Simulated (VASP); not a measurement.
# YbAl2Si2 (P-3m1) in VASP: a series of runs

Runs on YbAl2Si2. Level: PBEsol. Tasks: single point.

Program: VASP 6.6.1. These are calculated values, not measurements. Logs are shortened: lines on timing, memory, paths and dates and some standing lists are left out, and cuts for length are marked.

### 1 The cell of the first run

The structure is trigonal, space group P-3m1 (No. 164). The conventional cell has a = 4.093 Å, b = 4.093 Å, c = 6.956 Å, α = 90.00°, β = 90.00°, γ = 120.00°. Within 3.9 Å of Yb (site symmetry -3m) lie 6 Si at 2.98 Å and 6 Al at 3.49 Å. Within 3.3 Å of Al (site symmetry 3m) lie 4 Si at 2.48 to 2.57 Å and 3 Al at 2.99 Å. Si (site symmetry 3m) has 4 Al at 2.48 to 2.57 Å and 3 Yb at 2.98 Å within 3.3 Å.

### 2 Single point, PBEsol

INCAR reads:

```
ALGO = All
EDIFF = 1E-6
ENCUT = 690
GGA = PS
GGA_COMPAT = F
ISEARCH = 1
ISIF = 2
ISMEAR = 1
KPAR = 4
LASPH = T
LCHARG = F
LMAXMIX = 6
LREAL = F
LWAVE = F
NBANDS = 27
NELM = 300
PREC = Accurate
SIGMA = 0.15
```

KPOINTS reads:

```
k-points
0
Gamma
  7 7 4
```

POSCAR reads:

```
YbAl2Si2
1.0
    4.0925053160      0.0000000000      0.0000000000
   -2.0462526580      3.5442140882      0.0000000000
    0.0000000000      0.0000000000      6.9564029657
Yb Al Si
1 2 2
Direct
    0.0000000000      0.0000000000      0.0000000000
    0.6666666667      0.3333333333      0.3683500000
    0.3333333333      0.6666666667      0.6316500000
    0.6666666667      0.3333333333      0.7383400000
    0.3333333333      0.6666666667      0.2616600000
```

Potentials or basis: VASP PAW PBE potentials, release 64 (Yb, Al, Si).

Command:

```
cat potpaw_PBE.64/Yb/POTCAR potpaw_PBE.64/Al/POTCAR potpaw_PBE.64/Si/POTCAR > POTCAR
mpirun -np 4 vasp_std > vasp.out
```

OUTCAR:

```text
EDIFF = 1E-6
   ENCUT = 690
   GGA = PS
   ISIF = 2
   ISMEAR = 1
   LASPH = T
   LREAL = F
   NELM = 300
   PREC = Accurate

 ion  position               nearest neighbor table
   1  0.000  0.000  0.000-   4 2.98   5 2.98   4 2.98   5 2.98   4 2.98   5 2.98   2 3.49   3 3.49
                             3 3.49   2 3.49   2 3.49   3 3.49
   2  0.667  0.333  0.368-   5 2.48   5 2.48   5 2.48   4 2.57   3 2.99   3 2.99   3 2.99   1 3.49
                             1 3.49   1 3.49
   3  0.333  0.667  0.632-   4 2.48   4 2.48   4 2.48   5 2.57   2 2.99   2 2.99   2 2.99   1 3.49
                             1 3.49   1 3.49
   4  0.667  0.333  0.738-   3 2.48   3 2.48   3 2.48   2 2.57   1 2.98   1 2.98   1 2.98
   5  0.333  0.667  0.262-   2 2.48   2 2.48   2 2.48   3 2.57   1 2.98   1 2.98   1 2.98

  LATTYP: Found a hexagonal cell.
 ALAT       =     4.0925053160
 C/A-ratio  =     1.6997908197

  Lattice vectors:

 A1 = (   4.0925053160,   0.0000000000,   0.0000000000)
 A2 = (  -2.0462526580,   3.5442140882,   0.0000000000)
 A3 = (   0.0000000000,   0.0000000000,   6.9564029657)

Analysis of symmetry for initial positions (statically):
=====================================================================
 Subroutine PRICEL returns:
 Original cell was already a primitive cell.

 Routine SETGRP: Setting up the symmetry group for a
 hexagonal supercell.

 Subroutine GETGRP returns: Found 12 space group operations
 (whereof 12 operations were pure point group operations)
 out of a pool of 24 trial point group operations.

The static configuration has the point symmetry D_3d.

Analysis of symmetry for dynamics (positions and initial velocities):
=====================================================================
 Subroutine PRICEL returns:
 Original cell was already a primitive cell.

 Routine SETGRP: Setting up the symmetry group for a
 hexagonal supercell.

 Subroutine GETGRP returns: Found 12 space group operations
 (whereof 12 operations were pure point group operations)
 out of a pool of 24 trial point group operations.

The dynamic configuration has the point symmetry D_3d.

 Subroutine INISYM returns: Found 12 space group operations
 (whereof 12 operations are pure point group operations),
 and found     1 'primitive' translations

----------------------------------------------------------------------------------------

                                     Primitive cell

  volume of cell :     100.9006

  direct lattice vectors                    reciprocal lattice vectors
     4.092505316  0.000000000  0.000000000     0.244349102  0.141074999  0.000000000
    -2.046252658  3.544214088  0.000000000     0.000000000  0.282149999  0.000000000
     0.000000000  0.000000000  6.956402966     0.000000000  0.000000000  0.143752454

  length of vectors
     4.092505316  4.092505766  6.956402966     0.282150030  0.282149999  0.143752454

  position of ions in fractional coordinates (direct lattice)
     0.000000000  0.000000000  0.000000000
     0.666666667  0.333333333  0.368350000
     0.333333333  0.666666667  0.631650000
     0.666666667  0.333333333  0.738340000
     0.333333333  0.666666667  0.261660000

  ion indices of the primitive-cell ions
   primitive index   ion index
                 1           1
                 2           2
                 3           3
                 4           4
                 5           5

----------------------------------------------------------------------------------------

 KPOINTS: k-points

Automatic generation of k-mesh.
 Grid dimensions read from file:
 generate k-points for:    7    7    4

 Generating k-lattice:

  Cartesian coordinates                     Fractional coordinates (reciprocal lattice)
     0.034907015  0.020153571  0.000000000     0.142857143  0.000000000  0.000000000
     0.000000000  0.040307143  0.000000000     0.000000000  0.142857143  0.000000000
     0.000000000  0.000000000  0.035938114     0.000000000  0.000000000  0.250000000

  Length of vectors
     0.040307147  0.040307143  0.035938114

  Shift w.r.t. Gamma in fractional coordinates (k-lattice)
     0.000000000  0.000000000  0.000000000

 Subroutine IBZKPT returns following result:
 ===========================================

 Found     28 irreducible k-points:

 Following reciprocal coordinates:
            Coordinates               Weight
  0.000000  0.000000  0.000000      1.000000
  0.142857 -0.000000  0.000000      6.000000
  0.285714  0.000000  0.000000      6.000000
  0.428571 -0.000000  0.000000      6.000000
  0.142857  0.142857  0.000000      6.000000
  0.285714  0.142857  0.000000     12.000000
[... 16 lines left out ...]
  0.285714  0.000000  0.500000      6.000000
  0.428571 -0.000000  0.500000      6.000000
 [... further k-points ...]
   k-points           NKPTS =     28   k-points in BZ     NKDIM =     28   number of bands    NBANDS=     27
   number of dos      NEDOS =    301   number of ions     NIONS =      5
[... 69 lines left out ...]
 fundamental gap:      0.0109110082
 Fermi energy:         5.4516592506

 k-point     1 :       0.0000    0.0000    0.0000
  band No.  band energies     occupation
      1     -45.8527      2.00000
      2     -18.2321      2.00000
      3     -18.1382      2.00000
      4     -18.1382      2.00000
      5      -5.4107      2.00000
      6      -3.0415      2.00000
[... 19 lines left out ...]
     26       8.2519     -0.00000
     27       7.5861      0.00000

 k-point     2 :       0.1429   -0.0000    0.0000
  band No.  band energies     occupation
      1     -45.8522      2.00000
      2     -18.2279      2.00000
      3     -18.1598      2.00000
      4     -18.1432      2.00000
      5      -5.1879      2.00000
      6      -2.8996      2.00000
[... 19 lines left out ...]
     26       8.4128     -0.00000
     27       9.1708      0.00000

 k-point     3 :       0.2857    0.0000    0.0000
  band No.  band energies     occupation
      1     -45.8510      2.00000
      2     -18.2184      2.00000
      3     -18.2076      2.00000
      4     -18.1545      2.00000
      5      -4.5480      2.00000
      6      -2.5408      2.00000
[... 19 lines left out ...]
     26      10.1939      0.00000
     27      10.5173      0.00000

 k-point     4 :       0.4286   -0.0000    0.0000
  band No.  band energies     occupation
      1     -45.8501      2.00000
      2     -18.2457      2.00000
      3     -18.2105      2.00000
      4     -18.1635      2.00000
      5      -3.6392      2.00000
      6      -2.4152      2.00000
[... 19 lines left out ...]
     26      10.6959      0.00000
     27      10.8591      0.00000

 k-point     5 :       0.1429    0.1429    0.0000
  band No.  band energies     occupation
      1     -45.8513      2.00000
      2     -18.2209      2.00000
      3     -18.1914      2.00000
      4     -18.1545      2.00000
      5      -4.7556      2.00000
      6      -2.6426      2.00000
[... 19 lines left out ...]
     26       9.5600      0.00000
     27      10.7575      0.00000

 k-point     6 :       0.2857    0.1429    0.0000
  band No.  band energies     occupation
      1     -45.8503      2.00000
      2     -18.2281      2.00000
      3     -18.2123      2.00000
      4     -18.1708      2.00000
      5      -3.9582      2.00000
      6      -2.3263      2.00000
[... 444 lines left out ...]
      1     -45.8527      2.00000
      2     -18.2324      2.00000
      3     -18.1382      2.00000
      4     -18.1382      2.00000
      5      -5.0944      2.00000
      6      -3.8787      2.00000
[... 19 lines left out ...]
     26       9.6511      0.00000
     27       9.6804      0.00000

 k-point    22 :       0.1429   -0.0000    0.5000
  band No.  band energies     occupation
      1     -45.8522      2.00000
      2     -18.2281      2.00000
      3     -18.1598      2.00000
      4     -18.1432      2.00000
      5      -4.9024      2.00000
      6      -3.6499      2.00000
[... 19 lines left out ...]
     26       9.4965      0.00000
     27      10.0530      0.00000

 k-point    23 :       0.2857    0.0000    0.5000
  band No.  band energies     occupation
      1     -45.8510      2.00000
      2     -18.2186      2.00000
      3     -18.2076      2.00000
      4     -18.1545      2.00000
      5      -4.3504      2.00000
      6      -3.0283      2.00000
[... 19 lines left out ...]
     26      10.3603      0.00000
     27      11.1685      0.00000

 k-point    24 :       0.4286   -0.0000    0.5000
  band No.  band energies     occupation
      1     -45.8501      2.00000
      2     -18.2457      2.00000
      3     -18.2106      2.00000
      4     -18.1635      2.00000
      5      -3.6042      2.00000
      6      -2.3957      2.00000
[... 19 lines left out ...]
     26      11.0071      0.00000
     27      12.4124      0.00000

 [... further k-points ...]

------------------------ aborting loop because EDIFF is reached ----------------------------------------

  FORCE on cell =-STRESS in cart. coord.  units (eV):
  Direction    XX          YY          ZZ          XY          YZ          ZX
  --------------------------------------------------------------------------------------
  -------------------------------------------------------------------------------------
  Total        0.1242020      0.1242021     -2.3076998      0.0000000      0.0000000     -0.0000000
  in kB        1.9721746      1.9721752    -36.6434163      0.0000000      0.0000000     -0.0000000
  external PRESSURE =     -10.8996888 kB  Pullay stress =       0.0000000 kB

 VOLUME and BASIS-vectors are now :
 -----------------------------------------------------------------------------
  energy-cutoff  :      690.00
  volume of cell :      100.90
      direct lattice vectors                 reciprocal lattice vectors
     4.092505316  0.000000000  0.000000000     0.244349102  0.141074999  0.000000000
    -2.046252658  3.544214088  0.000000000     0.000000000  0.282149999  0.000000000
     0.000000000  0.000000000  6.956402966     0.000000000  0.000000000  0.143752454

 POSITION                                       TOTAL-FORCE (eV/Angst)
 -----------------------------------------------------------------------------------
      0.00000      0.00000      0.00000         0.000000      0.000000      0.000000
      2.04625      1.18140      2.56239        -0.000000      0.000000     -0.106250
     -0.00000      2.36281      4.39401         0.000000      0.000000      0.106250
      2.04625      1.18140      5.13619         0.000000     -0.000000      0.395131
     -0.00000      2.36281      1.82021         0.000000      0.000000     -0.395131
 -----------------------------------------------------------------------------------
    total drift:                                0.000000     -0.000000     -0.000000

  FREE ENERGIE OF THE ION-ELECTRON SYSTEM (eV)
  ---------------------------------------------------
  free  energy   TOTEN  =       -25.3042684861 eV

  energy  without entropy=      -25.3877714670  energy(sigma->0) =      -25.33210281
```

Wall time 3.6 min (4 MPI ranks of Intel Xeon Platinum 8259CL at 2.50GHz (Skylake/Cascade Lake), shared host); peak memory 0.44 GiB.

Results:

```
Free energy            : -25.3043 eV
Pressure               : -1.1 GPa
Largest force          : 0.395 eV/Å
Band gap on the k mesh : zero (bands 19 and 20 overlap by 0.63 eV)
```

Forces on the atoms (eV/Å):
```
Yb   0.000  0.000  0.000
Al   0.000  0.000 -0.106
Al   0.000  0.000  0.106
Si   0.000  0.000  0.395
Si   0.000  0.000 -0.395
```

Stress tensor (GPa, compression positive):
```
 0.20  0.00  0.00
 0.00  0.20  0.00
 0.00  0.00 -3.66
```

Caveat: the PAW data sets were made with another functional, which shifts forces and pressure a little; spin-orbit coupling is left out, which moves the levels of the heavy elements. Spin polarisation is off, so any magnetic state and its effect on volume and gap are missing.

### 3 Single point, PBEsol

This run uses another cell than the first one, of 23.54 Å³/atom.

INCAR reads:

```
SYSTEM = YbAl2Si2
ALGO = All
EDIFF = 1E-6
ENCUT = 690
GGA = PS
GGA_COMPAT = .FALSE.
ISEARCH = 1
ISIF = 2
ISMEAR = 1
KPAR = 4
LASPH = .TRUE.
LCHARG = .FALSE.
LMAXMIX = 6
LREAL = .FALSE.
LWAVE = .FALSE.
NBANDS = 27
NELM = 300
PREC = Accurate
SIGMA = 0.15
```

KPOINTS reads:

```
k-points
0
G
  7 7 4
  0 0 0
```

POSCAR, as its differences from that of step 2:

```diff
@@ -2,5 +2,5 @@
 1.0
-    4.0925053160      0.0000000000      0.0000000000
-   -2.0462526580      3.5442140882      0.0000000000
-    0.0000000000      0.0000000000      6.9564029657
+    4.3082892052      0.0000000000      0.0000000000
+   -2.1541446026      3.7310884454      0.0000000000
+    0.0000000000      0.0000000000      7.3231904396
 Yb Al Si
```

Potentials or basis: VASP PAW PBE potentials, release 64 (Yb, Al, Si).

Command:

```
cat potpaw_PBE.64/Yb/POTCAR potpaw_PBE.64/Al/POTCAR potpaw_PBE.64/Si/POTCAR > POTCAR
mpirun -np 4 vasp_std > vasp.out
```

Wall time 77 s (4 MPI ranks of Intel Xeon 6975P-C (Granite Rapids), shared host); peak memory 0.52 GiB.

Results (log left out):

| Property | Result |
| --- | --- |
| Free energy | -24.7063 eV |
| Pressure | -9.1 GPa |
| Largest force | 0.189 eV/Å |
| Band gap on the k mesh | zero (bands 19 and 20 overlap by 0.50 eV) |

Forces in eV/Å, atoms in the order of the input:
```
Yb   0.000  0.000  0.000
Al   0.000  0.000 -0.046
Al   0.000  0.000  0.046
Si   0.000  0.000 -0.189
Si   0.000  0.000  0.189
```

Stress tensor (GPa, compression positive):
```
 -8.45   0.00   0.00
  0.00  -8.45   0.00
  0.00   0.00 -10.30
```

Levels at points of the mesh, in eV from the Fermi level:
```
           k point  band 15  band 16  band 17  band 18  band 19  band 20  band 21  band 22  band 23  band 24
(0.00, 0.00, 0.00)    -0.15    -0.11    -0.05     0.40     0.40     0.76     1.18     1.85     1.85     2.06
(0.00, 0.00, 0.50)    -0.15    -0.13    -0.11    -0.08    -0.08     0.01     1.65     1.65     1.70     3.42
```

Caveat: the cell stands under tension; the PAW data sets were made with another functional, which shifts forces and pressure a little; spin-orbit coupling is left out, which moves the levels of the heavy elements. Spin polarisation is off, so any magnetic state and its effect on volume and gap are missing.

### 4 Single point, PBEsol

This run uses another cell than the first one, of 21.86 Å³/atom.

INCAR reads:

```
SYSTEM = YbAl2Si2
PREC     = Accurate       ! precision mode
ENCUT    = 690            ! plane-wave cutoff, eV
EDIFF    = 1E-6           ! SCF threshold, eV
ISMEAR   = 1              ! smearing method
SIGMA    = 0.15           ! smearing width, eV
LREAL    = .FALSE.        ! projectors in reciprocal space
LASPH    = .TRUE.         ! aspherical terms in the spheres
NELM     = 300            ! most SCF steps
ALGO     = All            ! electronic algorithm
ISIF     = 2              ! what is computed and relaxed
LWAVE    = .FALSE.        ! write WAVECAR
LCHARG   = .TRUE.         ! write CHGCAR
GGA      = PS             ! functional
LVHAR    = .TRUE.       
NBANDS   = 27             ! bands
GGA_COMPAT= .FALSE.      
LMAXMIX  = 6              ! l up to which the mixer works
ISEARCH  = 1            
KPAR     = 4
```

KPOINTS reads:

```
regular mesh
0
G
  7 7 4
  0 0 0
```

POSCAR, as its differences from that of step 3:

```diff
@@ -2,5 +2,5 @@
 1.0
-    4.3082892052      0.0000000000      0.0000000000
-   -2.1541446026      3.7310884454      0.0000000000
-    0.0000000000      0.0000000000      7.3231904396
+    4.2031667605      0.0000000000      0.0000000000
+   -2.1015833803      3.6400497244      0.0000000000
+    0.0000000000      0.0000000000      7.1445042732
 Yb Al Si
```

Command:

```
cat potpaw_PBE.64/Yb/POTCAR potpaw_PBE.64/Al/POTCAR potpaw_PBE.64/Si/POTCAR > POTCAR
mpirun -np 4 vasp_std > vasp.out
```

Wall time 77 s (4 MPI ranks of Intel Xeon 6975P-C (Granite Rapids), shared host); peak memory 0.46 GiB.

It converged, with:

- Free energy: -25.1073 eV
- Pressure: -6.0 GPa
- Largest force: 0.073 eV/Å
- Band gap on the k mesh: zero (bands 19 and 20 overlap by 0.56 eV)

Forces in eV/Å, atoms in the order of the input:
```
Yb   0.000  0.000  0.000
Al   0.000  0.000 -0.073
Al   0.000  0.000  0.073
Si   0.000  0.000  0.054
Si   0.000  0.000 -0.054
```

Stress tensor (GPa, compression positive):
```
-5.07  0.00  0.00
 0.00 -5.07  0.00
 0.00  0.00 -7.71
```

Levels at points of the mesh, in eV from the Fermi level:
| k point | band 15 | band 16 | band 17 | band 18 | band 19 | band 20 | band 21 | band 22 | band 23 | band 24 |
| --- | --- | --- | --- | --- | --- | --- | --- | --- | --- | --- |
| (0.00, 0.00, 0.00) | -0.16 | -0.11 | 0.04 | 0.45 | 0.45 | 0.99 | 1.13 | 1.84 | 1.84 | 2.56 |
| (0.00, 0.00, 0.50) | -0.16 | -0.13 | -0.11 | -0.08 | -0.08 | 0.29 | 1.60 | 1.60 | 2.01 | 3.58 |

Caveat: the cell stands under tension; the PAW data sets were made with another functional, which shifts forces and pressure a little; spin-orbit coupling is left out, which moves the levels of the heavy elements. Spin polarisation is off, so any magnetic state and its effect on volume and gap are missing.

### 5 Summary

```csv
cell,gap on the mesh (eV),pressure (GPa),largest force (eV/Å)
"a = 4.093, b = 4.093, c = 6.956 Å, angles 90.0, 90.0, 120.0°, 5 atoms",none,-1.1,0.40
"a = 4.308, b = 4.308, c = 7.323 Å, angles 90.0, 90.0, 120.0°, 5 atoms",none,-9.1,0.19
"a = 4.203, b = 4.203, c = 7.145 Å, angles 90.0, 90.0, 120.0°, 5 atoms",none,-6.0,0.07
```

Alike in all rows: task single point; level PBEsol; potentials or basis VASP PAW PBE potentials, release 64 (Yb, Al, Si); no spin polarisation; k mesh 7 × 7 × 4; cutoff (eV) 690; smearing methfessel-paxton 0.15 eV.

Caveats: the PAW data sets were made with another functional, which shifts forces and pressure a little; spin-orbit coupling is left out, which moves the levels of the heavy elements; the cell stands under tension (at least some runs).

Total energies depend on the potentials used, so only differences within one code and one set of settings carry meaning.

The gap in the log of VASP goes by the Fermi energy; the results here count the filled bands.